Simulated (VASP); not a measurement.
# CsGaH4 (P4_2/nmc) in VASP: single point with PBEsol

Aim: the single point of CsGaH4 with PBEsol.

Everything below comes from runs of VASP 6.6.1. Logs are shortened: lines on timing, memory, paths and dates and some standing lists are left out, and cuts for length are marked.

## (1) The crystal as given

It takes space group P4_2/nmc (No. 137, tetragonal). The conventional cell has a = 5.565 Å, b = 5.565 Å, c = 7.774 Å, α = 90.00°, β = 90.00°, γ = 90.00°. Around Cs (site symmetry -4m2) lie 12 H at 3.24 to 3.28 Å. Ga (site symmetry -4m2) has 4 H at 1.59 Å as nearest neighbours. H (site symmetry m) has 1 Ga at 1.59 Å as nearest neighbours.

The cell comes from a database or a generator and needn't be the stable form of this composition.

## (2) Single point, PBEsol

File INCAR:

```
  PREC = Accurate
  ENCUT = 520
  EDIFF = 1E-6
  ISMEAR = 0
  SIGMA = 0.01
  LREAL = F
  LASPH = T
  NELM = 80
  ALGO = Normal
  ISIF = 2
  LWAVE = F
  LCHARG = F
  GGA = PS
  NBANDS = 38
```

File KPOINTS:

```
regular mesh
0
Gamma
  3 3 3
```

File POSCAR:

```
CsGaH4
1.0
    5.5645760000      0.0000000000      0.0000000000
    0.0000000000      5.5645760000      0.0000000000
    0.0000000000      0.0000000000      7.7741790000
Cs Ga H
2 2 8
Direct
    0.5000000000      0.5000000000      0.0000000000
    0.0000000000      0.0000000000      0.5000000000
    0.0000000000      0.0000000000      0.0000000000
    0.5000000000      0.5000000000      0.5000000000
    0.0000000000      0.7666290000      0.8821930000
    0.0000000000      0.2333710000      0.8821930000
    0.7666290000      0.0000000000      0.1178070000
    0.2333710000      0.0000000000      0.1178070000
    0.2666290000      0.5000000000      0.3821930000
    0.7333710000      0.5000000000      0.3821930000
    0.5000000000      0.2666290000      0.6178070000
    0.5000000000      0.7333710000      0.6178070000
```

Potentials or basis: VASP PAW PBE potentials, release 64 (Cs_sv, Ga_d, H).

Command:

```bash
> cat potpaw_PBE.64/Cs_sv/POTCAR potpaw_PBE.64/Ga_d/POTCAR potpaw_PBE.64/H/POTCAR > POTCAR
> mpirun -np 1 vasp_std > vasp.out
```

OUTCAR:

```text
PREC = Accurate
   ENCUT = 520
   EDIFF = 1E-6
   ISMEAR = 0
   LREAL = F
   LASPH = T
   NELM = 80
   ISIF = 2
   GGA = PS

 ion  position               nearest neighbor table
   1  0.500  0.500  0.000-
   2  0.000  0.000  0.500-
   3  0.000  0.000  0.000-   5 1.59   6 1.59   7 1.59   8 1.59
   4  0.500  0.500  0.500-   9 1.59  10 1.59  11 1.59  12 1.59
   5  0.000  0.767  0.882-   3 1.59
   6  0.000  0.233  0.882-   3 1.59
   7  0.767  0.000  0.118-   3 1.59
   8  0.233  0.000  0.118-   3 1.59
   9  0.267  0.500  0.382-   4 1.59
  10  0.733  0.500  0.382-   4 1.59
  11  0.500  0.267  0.618-   4 1.59
  12  0.500  0.733  0.618-   4 1.59

  LATTYP: Found a simple tetragonal cell.
 ALAT       =     5.5645760000
 C/A-ratio  =     1.3970838030

  Lattice vectors:

 A1 = (   5.5645760000,   0.0000000000,   0.0000000000)
 A2 = (   0.0000000000,   5.5645760000,   0.0000000000)
 A3 = (   0.0000000000,   0.0000000000,   7.7741790000)

Analysis of symmetry for initial positions (statically):
=====================================================================
 Subroutine PRICEL returns:
 Original cell was already a primitive cell.

 Routine SETGRP: Setting up the symmetry group for a
 simple tetragonal supercell.

 Subroutine GETGRP returns: Found 16 space group operations
 (whereof  8 operations were pure point group operations)
 out of a pool of 16 trial point group operations.

The static configuration has the point symmetry D_2d.
 The point group associated with its full space group is D_4h.

Analysis of symmetry for dynamics (positions and initial velocities):
=====================================================================
 Subroutine PRICEL returns:
 Original cell was already a primitive cell.

 Routine SETGRP: Setting up the symmetry group for a
 simple tetragonal supercell.

 Subroutine GETGRP returns: Found 16 space group operations
 (whereof  8 operations were pure point group operations)
 out of a pool of 16 trial point group operations.

The dynamic configuration has the point symmetry D_2d.
 The point group associated with its full space group is D_4h.

 Subroutine INISYM returns: Found 16 space group operations
[... 104 lines left out ...]
   ISIF   =      2    stress and relaxation
   ISYM   =      2    0-nonsym 1-usesym 2-fastsym
   POTIM  = 0.5000    time-step for ionic-motion
   TEBEG  =    0.0;   TEEND  =   0.0 temperature during run
   PSTRESS=    0.0 pullay stress
   NELECT =      52.0000    total number of electrons
   NUPDOWN=      -1.0000    fix difference up-down
   EMIN   =  10.00;   EMAX   =-10.00  energy-range for DOS
   EFERMI =   0.00;   METHOD = LEGACY
   ISMEAR =     0;   SIGMA  =   0.01  broadening in eV -4-tet -1-fermi 0-gaus
   EFERMI_NEDOS =   21; number of points for ismear=-14 and -15
   IALGO  =     38    algorithm
   IMIX   =      4    mixing-type and parameters
     AMIX     =   0.40;   BMIX     =  1.00
     AMIX_MAG =   1.60;   BMIX_MAG =  1.00
  volume/ion in A,a.u.               =      20.06       135.37
  Fermi-wavevector in a.u.,A,eV,Ry     =   0.982282  1.856245 13.127973  0.964879
  Thomas-Fermi vector in A             =   2.113353
   LORBIT       =      0    0 simple, 1 ext, 2 COOP (PROOUT), +10 PAW based schemes
   GGA     = PS    functional components
   LHFCALC =     F    Hartree Fock is set to
   AEXX    =    0.0000 exact exchange contribution
   IVDW    =     0    specifies the selected vdW correction
   LEPSILON=     F    determine dielectric tensor
   LRPA    =     F    only Hartree local field effects (RPA)
 non-spin polarized calculation
 Gauss-broadening in eV      SIGMA  =   0.01
  energy-cutoff  :      520.00
  volume of cell :      240.72
 maximum number of plane-waves:      6529
 NGX is ok and might be reduce to    42
   NGX = 21   NGY = 21   NGZ = 29

 number of electron      51.9999992 magnetization

 Free energy of the ion-electron system (eV)
  ---------------------------------------------------
  ext. energy  EPLUGINS =         0.00000000
  ---------------------------------------------------
  free energy    TOTEN  =       -37.31001432 eV

  energy without entropy =      -37.31001432  energy(sigma->0) =      -37.31001432

 E-fermi :  -2.2459     XC(G=0):  -7.3019

 val. band max:       -2.3051433685   @ k =   0.0000   0.0000   0.0000
 cond. band min:       2.1613721227   @ k =   0.0000   0.0000   0.3333
 fundamental gap:      4.4665154912
 Fermi energy:        -2.2458628358

 k-point     1 :       0.0000    0.0000    0.0000
  band No.  band energies     occupation
      1     -21.6515      2.00000
      2     -21.6419      2.00000
      3     -14.0144      2.00000
      4     -14.0141      2.00000
      5     -14.0131      2.00000
      6     -14.0131      2.00000
[... 235 lines left out ...]
     37       6.1464      0.00000
     38       6.2635      0.00000

------------------------ aborting loop because EDIFF is reached ----------------------------------------

  FORCE on cell =-STRESS in cart. coord.  units (eV):
  Direction    XX          YY          ZZ          XY          YZ          ZX
  --------------------------------------------------------------------------------------
  -------------------------------------------------------------------------------------
  Total       -0.4423759     -0.4423759     -0.3301014      0.0000000     -0.0000000      0.0000000
  in kB       -2.9443085     -2.9443085     -2.1970465      0.0000000     -0.0000000      0.0000000
  external PRESSURE =      -2.6952212 kB  Pullay stress =       0.0000000 kB

 VOLUME and BASIS-vectors are now :
 -----------------------------------------------------------------------------
  energy-cutoff  :      520.00
  volume of cell :      240.72
      direct lattice vectors                 reciprocal lattice vectors
     5.564576000  0.000000000  0.000000000     0.179708211  0.000000000  0.000000000
     0.000000000  5.564576000  0.000000000     0.000000000  0.179708211  0.000000000
     0.000000000  0.000000000  7.774179000     0.000000000  0.000000000  0.128630946

 POSITION                                       TOTAL-FORCE (eV/Angst)
 -----------------------------------------------------------------------------------
      2.78229      2.78229      0.00000        -0.000000      0.000000     -0.000000
      0.00000      0.00000      3.88709         0.000000      0.000000     -0.000000
      0.00000      0.00000      0.00000         0.000000      0.000000     -0.000000
      2.78229      2.78229      3.88709        -0.000000      0.000000     -0.000000
      0.00000      4.26597      6.85833         0.000000     -0.062951     -0.046702
      0.00000      1.29861      6.85833         0.000000      0.062951     -0.046702
      4.26597      0.00000      0.91585        -0.062951      0.000000      0.046702
      1.29861      0.00000      0.91585         0.062951      0.000000      0.046702
      1.48368      2.78229      2.97124        -0.062951      0.000000     -0.046702
      4.08090      2.78229      2.97124         0.062951      0.000000     -0.046702
      2.78229      1.48368      4.80294         0.000000     -0.062951      0.046702
      2.78229      4.08090      4.80294        -0.000000      0.062951      0.046702
 -----------------------------------------------------------------------------------
    total drift:                                0.000000      0.000000     -0.000000

  FREE ENERGIE OF THE ION-ELECTRON SYSTEM (eV)
  ---------------------------------------------------
  free  energy   TOTEN  =       -37.3100143177 eV

  energy  without entropy=      -37.3100143177  energy(sigma->0) =      -37.31001432
```

It took 55 s on 1 thread of Intel Xeon Platinum 8375C at 2.90GHz (Ice Lake), shared host; peak memory 0.3 GiB.

Results:

* Free energy: -37.3100 eV
* Pressure: -0.3 GPa
* Largest force: 0.078 eV/Å
* Band gap on the k mesh: 4.47 eV, indirect (least direct gap 4.48 eV)

Forces in eV/Å, atoms in the order of the input:
```
Cs   0.000  0.000  0.000
Cs   0.000  0.000  0.000
Ga   0.000  0.000  0.000
Ga   0.000  0.000  0.000
H    0.000 -0.063 -0.047
H    0.000  0.063 -0.047
H   -0.063  0.000  0.047
H    0.063  0.000  0.047
H   -0.063  0.000 -0.047
H    0.063  0.000 -0.047
H    0.000 -0.063  0.047
H    0.000  0.063  0.047
```

Caveat: the PAW data sets were made with another functional, which shifts forces and pressure a little; spin-orbit coupling is left out, which moves the levels of the heavy elements; an odd mesh through Γ misses points on the zone boundary, where band edges often lie. As with any semilocal functional, this PBEsol gap is likely too small.
